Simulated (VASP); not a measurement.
Cu2SiHgSe4, 16 atoms in the cell. Symmetry: Pmn2_1, No. 31, orthorhombic system. The conventional cell has a = 7.905 Å, b = 6.703 Å, c = 6.480 Å, α = 90.00°, β = 90.00°, γ = 90.00°. Around Si (site symmetry m) lie 4 Se at 2.30 Å. Cu (site symmetry 1) is surrounded by 4 Se at 2.35 to 2.38 Å. Hg (site symmetry m) is surrounded by 4 Se at 2.63 to 2.66 Å. Se (site symmetry m) is surrounded by 1 Si at 2.30 Å and 2 Cu at 2.36 Å and 1 Hg at 2.63 Å. Se (site symmetry 1) has 1 Si at 2.30 Å and 2 Cu at 2.36 to 2.38 Å as nearest neighbours. Se (site symmetry m) is surrounded by 1 Si at 2.30 Å and 2 Cu at 2.35 Å and 1 Hg at 2.63 Å. The cell is a database's computed one.

| Item | Value |
| --- | --- |
| Program | VASP 6.6.1 |
| Task | relaxation of cell and atoms |
| Functional | LDA |
| Potentials or basis | VASP PAW LDA potentials, release 64 (Si, Cu, Hg, Se) |
| Cutoff | 600 eV |
| k mesh | 6 × 6 × 6 |
| Occupations | methfessel-paxton, width 0.1 eV |
| Spin | no spin polarisation |
| Further INCAR settings | ALGO = Normal; EDIFF = 1e-07; IBRION = 2; EDIFFG = -0.005; NSW = 90; ISIF = 3 |

Potentials or basis: VASP PAW LDA potentials, release 64 (Si, Cu, Hg, Se).

Run with:

```sh
$ cat potpaw_LDA.64/Si/POTCAR potpaw_LDA.64/Cu/POTCAR potpaw_LDA.64/Hg/POTCAR potpaw_LDA.64/Se/POTCAR > POTCAR
$ mpirun -np 8 vasp_std > vasp.out
```

Hardware: 8 MPI ranks on Intel(R) Xeon(R) 6975P-C (Granite Rapids), on a shared host.

Task: How long does it take, and how much memory?

Result: Wall time 25 min on 8 MPI ranks on Intel(R) Xeon(R) 6975P-C (Granite Rapids) (shared host), peak memory 1.5 GiB a rank. Counts: scf iterations 100, k points 64, ion steps 16.
